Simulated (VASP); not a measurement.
# A slab model of a few sheets of CdBr2, part 3 of 3

How does a few sheets of CdBr2 behave as a surface?

VASP 6.6.1; LDA; plane waves and PAW (Br, Cd).

So far. Step 2 (Relaxing the slab): The run ended after 3 ionic steps, 0.007 eV below its first step, once the forces on the free atoms met EDIFFG = -0.03. Step 3 (Potential and states of the slab): The vacuum level lies 7.29 eV above the highest filled level at the upper face; both faces agree, as the slab has next to no dipole.

**4. Tunnelling image, filled states within 1 eV**

A partial density over this window, at constant height above the top atom, is the Tersoff-Hamann picture of a tunnelling image.

Contents of INCAR:

```
SYSTEM = CdBr2
PREC = Normal
ENCUT = 300
EDIFF = 1E-05
NELM = 120
ISMEAR = 0
SIGMA = 0.05
LREAL = .FALSE.
ALGO = Fast
GGA = CA
NBANDS = 64
LWAVE = .FALSE.
LCHARG = .FALSE.
ISTART = 1
LPARD = .TRUE.
NBMOD = -2
EINT = -3.865 -2.845
LSEPB = .FALSE.
LSEPK = .FALSE.
```

Contents of POSCAR:

```
CdBr2
1.0
    3.9500000000      0.0000000000      0.0000000000
   -1.9750000000      3.4208003450      0.0000000000
    0.0000000000      0.0000000000     30.5583333332
Br Cd
6 3
Direct
    0.6666666670      0.3333333330      0.7538681228
    0.3333333330      0.6666666670      0.6532685701
    0.0000000000      0.0000000000      0.5503845604
    0.6666666670      0.3333333330      0.4496154396
    0.3333333330      0.6666666670      0.3467314299
    0.0000000000      0.0000000000      0.2461318772
    0.0000000000      0.0000000000      0.7036820796
    0.3333333330      0.6666666670      0.5000000000
    0.6666666670      0.3333333330      0.2963179204
```

Contents of KPOINTS:

```
Automatic mesh
0
Gamma
9 9 1
0 0 0
```

Potentials, in the order of the species: Br and Cd (LDA family, release 64).

The WAVECAR or CHGCAR of an earlier step is read.

On the command line:

```
mpirun -np 4 vasp_std
```

The log of the run:

```text
[banner, memory and clock lines left out]
running    4 mpi-ranks, on    1 nodes
 distrk:  each k-point on    4 cores,    1 groups
 distr:  one band on    1 cores,    4 groups

 POSCAR found type information on POSCAR BrCd
 POSCAR found :  2 types and       9 ions
 LDA part: xc-table for (Slater(with rela. corr.)+CA(PZ))
 , standard interpolation
 found WAVECAR, reading the header
 POSCAR, INCAR and KPOINTS ok, starting setup
 FFT: planning ... GRIDC
 FFT: planning ... GRID_SOFT
 FFT: planning ... GRID
 reading WAVECAR
 the WAVECAR file was read successfully
Calculating partial charge density.
NDMOD =  -2
Energy range energy from INCAR:   -3.865  -2.845
No KPOINTS given: use all of them.

*****************************************************
* Parameters from pardens
*****************************************************

NBMOD is set to  -2
Selected energy range (EINT)   -3.8650  -2.8450
Selected all k-points to calculate charge density.
k-point no.    1; bands inside the range   14
  26  27  28  29  30  31  32  33  34  35
  36  37  38  39
k-point no.    2; bands inside the range   13
  27  28  29  30  31  32  33  34  35  36
  37  38  39
k-point no.    3; bands inside the range    9
  31  32  33  34  35  36  37  38  39
k-point no.    4; bands inside the range    6
  34  35  36  37  38  39
k-point no.    5; bands inside the range    6
  34  35  36  37  38  39
k-point no.    6; bands inside the range    9
  31  32  33  34  35  36  37  38  39
k-point no.    7; bands inside the range    7
  33  34  35  36  37  38  39
k-point no.    8; bands inside the range    6
  34  35  36  37  38  39
k-point no.    9; bands inside the range    6
  34  35  36  37  38  39
k-point no.   10; bands inside the range    6
  34  35  36  37  38  39
k-point no.   11; bands inside the range    6
  34  35  36  37  38  39
k-point no.   12; bands inside the range    6
  34  35  36  37  38  39
Finished calculating partial charge density.
VASP will stop now.
```

Elapsed: 3.4 s, on 4 MPI ranks of Intel Xeon Platinum 8488C (Sapphire Rapids), shared host; 4.4 s of CPU time.

From OUTCAR (step 4):

```text
 Found     12 irreducible k-points:

   NELECT =      78.0000    total number of electrons

[... 9 parts as in an earlier step ...]
```

Local density of states in the window along a and b. Constant height, 2.5 Å above the top atom.

Ten even steps from '_' (0.16 × 1e-3 e/Å³) to '@' (1.34 × 1e-3 e/Å³), each cell a mean:
```
________________..........::::::::::::::::::::........__________________
__________________................................______________________
__________________________..............________________________________
________________________________________________________________________
....__________________________________________________..................
........________________________________________..............::........
::........________________________________........::::::::::::::::::::::
::::......____________________________......::::::--------------------::
::::::....________________________......::::----========++++++======----
--::::....____________________......::::----====++++**********++++====--
--::::....__________________....::::----==++++****##########****++++====
--::::....________________....::::--==++++**####%%%%%%%%%%####****++====
--::......____________......::----==++****##%%%%@@@@@@@@%%%%##****++==--
::::....____________......::----==++**####%%@@@@@@@@@@@@%%%%##**++++==--
::....____________......::----==++**####%%@@@@@@@@@@@@@@%%##****++==--::
....______________....::::--==++++**##%%%%@@@@@@@@@@%%%%##****++==--::::
..______________......::----==++****##%%%%@@@@@@%%%%####**++++==--::::..
________________....::::--====++****####%%%%%%%%####****++==----::::....
________________....::::----==++++******######****++++====--::::......__
________________....::::----====++++++++++++++++======--::::::....______
________________....::::::----==================----::::::....__________
________________......::::::------------------::::::........____________
```
Columns: along a (fractional) from 0 to 0.972; rows upwards: along b (fractional) from 0 to 0.972.

Partial charge density in the ca plane at fractional y = 0.000, with atoms of Br and Cd within 0.2 Å of it. It is the smooth field of the valence electrons, not physical close to the nuclei.

Ten even steps from '0' (-0.25 Å⁻³) to '9' (0.39 Å⁻³), each cell a mean:
```
33333333333333344697389644334443333344333457
33333333333333344578886544444444334444443445
33333333333333344455654444444444444444444444
33333333333333334444444434445544444445444444
33333333333333333444443334455554444455544433
33333333333333333444444334455544444455544434
33333333333333334444544444444444444444444444
33333333333333344467775444444444444444444445
33333333333333344688798544344443333444433446
33333333333333444695069644333333333333333458
```
Columns run along c (16.0 Å, from fractional 0.01 to 0.53 of the cell), rows up along a (4.0 Å). Atoms in or near the plane, at fractional coordinates: Br at (0.25, 0.00).

Shared out to the nearest atoms, the partial charge density (by size) has 92 % on Br; its largest share on one atom is 15 % (Br6), and it takes 6 of the 9 atoms to pass 80 %.

Between its 5th and 95th percentile the partial density varies by a factor of 6.4, which sets the contrast of the image.

**5. Tunnelling image, empty states within 1 eV**

A partial density over this window, at constant height above the top atom, is the Tersoff-Hamann picture of a tunnelling image.

INCAR, as its differences from that of step 4:

```diff
@@ -16,3 +16,3 @@
 NBMOD = -2
-EINT = -3.865 -2.845
+EINT = -0.039 0.981
 LSEPB = .FALSE.
```

POSCAR is that of step 4.

KPOINTS is that of step 4.

The run starts from files that an earlier step left in the folder.

On the command line:

```
mpirun -np 4 vasp_std
```

The log of the run:

```text
[banner, memory and clock lines left out]
 POSCAR found type information on POSCAR BrCd
 POSCAR found :  2 types and       9 ions
 LDA part: xc-table for (Slater(with rela. corr.)+CA(PZ))
 , standard interpolation
 found WAVECAR, reading the header
 POSCAR, INCAR and KPOINTS ok, starting setup
 FFT: planning ... GRIDC
 FFT: planning ... GRID_SOFT
 FFT: planning ... GRID
 reading WAVECAR
 the WAVECAR file was read successfully
Calculating partial charge density.
NDMOD =  -2
Energy range energy from INCAR:   -0.039   0.981
No KPOINTS given: use all of them.

NBMOD is set to  -2
Selected energy range (EINT)   -0.0390   0.9810
Selected all k-points to calculate charge density.
k-point no.    1; bands inside the range    3
  40  41  42
k-point no.    2; bands inside the range    2
  40  41
k-point no.    3; bands inside the range    0

k-point no.    4; bands inside the range    0

k-point no.    5; bands inside the range    2
  40  41
k-point no.    6; bands inside the range    0

k-point no.    7; bands inside the range    0

k-point no.    8; bands inside the range    0

k-point no.    9; bands inside the range    1
  40
k-point no.   10; bands inside the range    0

k-point no.   11; bands inside the range    0

k-point no.   12; bands inside the range    0

Finished calculating partial charge density.
VASP will stop now.

[... 2 parts as in an earlier step ...]
```

Run time: 3.2 s. Hardware: 4 MPI ranks; 4.1 s of CPU time.

From OUTCAR (step 5):

```text
   NELECT =      78.0000    total number of electrons

[... 9 parts as in an earlier step ...]

[... 1 further part left out ...]
```

Local density of states in the window along a and b. Constant height, 2.5 Å above the top atom.

Ten even steps from '0' (1.27 × 1e-4 e/Å³) to '9' (1.95 × 1e-4 e/Å³), each cell a mean:
```
000001122334455566655554433221100000
000011223334455555555443332211100000
011112223334444554444433322111100000
111222233334444444443333222211111111
222233333344444444433333322222222222
333333333344444444333333333333333333
444444444444444444444444444444444444
555444444444444444444555555555555555
555554444444444444555566666666666666
665554444444444455566667777777777766
665554444344444556667778888888887776
665544433334445566778888999998888776
655443333334455667788899999999888776
554433333334455677889999999999887766
443332223334456677889999999998877655
332222222334456678899999999988766554
222111122334456678899999998877655433
111111122334456678889999887766544322
100001112234456677888888877655433221
000000112234456677788777765543322110
000000112334456667777766654433211000
000001122334455666666665543322110000
```
Columns: along a (fractional) from 0 to 0.972; rows upwards: along b (fractional) from 0 to 0.972.

Partial charge density in the ca plane at fractional y = 0.000, with atoms of Br and Cd within 0.2 Å of it. It is the smooth field of the valence electrons, not physical close to the nuclei.

Ten even steps from '0' (-0.17 × 1e-2 Å⁻³) to '9' (2.01 × 1e-2 Å⁻³), each cell a mean:
```
00000000000000011121398201111111111111111013
00000000000000011123452111111111111111111111
00000000000000011122211122111111111111112221
00000000000000011111112343211111111111112332
00000000000000001111123454211111111111113443
00000000000000001111113444211111111111113443
00000000000000011111111233211111111111112322
00000000000000011123321111111111111111111111
00000000000000011123575111111111111111111112
00000000000000011110199310111111111111110014
```
Columns run along c (16.0 Å, from fractional 0.01 to 0.53 of the cell), rows up along a (4.0 Å). Atoms in or near the plane, at fractional coordinates: Br at (0.25, 0.00).

Shared out to the nearest atoms, the partial charge density (by size) has 56 % on Br; its largest share on one atom is 15 % (Cd7), and it takes 7 of the 9 atoms to pass 80 %.

Between its 5th and 95th percentile the partial density varies by a factor of 1.4, which sets the contrast of the image.

**6. Derived quantities**

This step: slab, LDA; plane waves and PAW (VASP 6.6.1).

Derived from the runs above.

Numbers from this step:

| Property | Result |
| --- | --- |
| ionisation potential at the upper face | 7.287 eV |

**7. What came out**

- ionisation potential of the clean slab: 7.29 eV

What this shows: The ionisation potential is 7.29 eV at both faces. The atom that ends on top (Br) moved inwards by 0.02 Å, counted from the mean of all atoms. Semilocal band edges put the ionisation potential too low and the gap too small. The cell in the plane was kept as given and was not relaxed here. The slab has a gap, so the level below the vacuum is counted from the highest filled level.

[Lines on the potential files, build, host, timing and source positions are cut from VASP's logs without a mark.]

[Logs are printed without paths, hosts, clocks, repeated set-up lines and the standing remarks that a program may print on its own settings, such as how far it seeks lower states.]

[Hosts, paths, dates, database ids (printed as entryN), source tags and the programs' standing remarks are cut or masked in the printed files.]

[Runs that stopped without an error message from VASP are left out.]

[In band tables of VASP the shares of atoms and orbitals are scaled to a sum of 1 inside the atoms' spheres.]
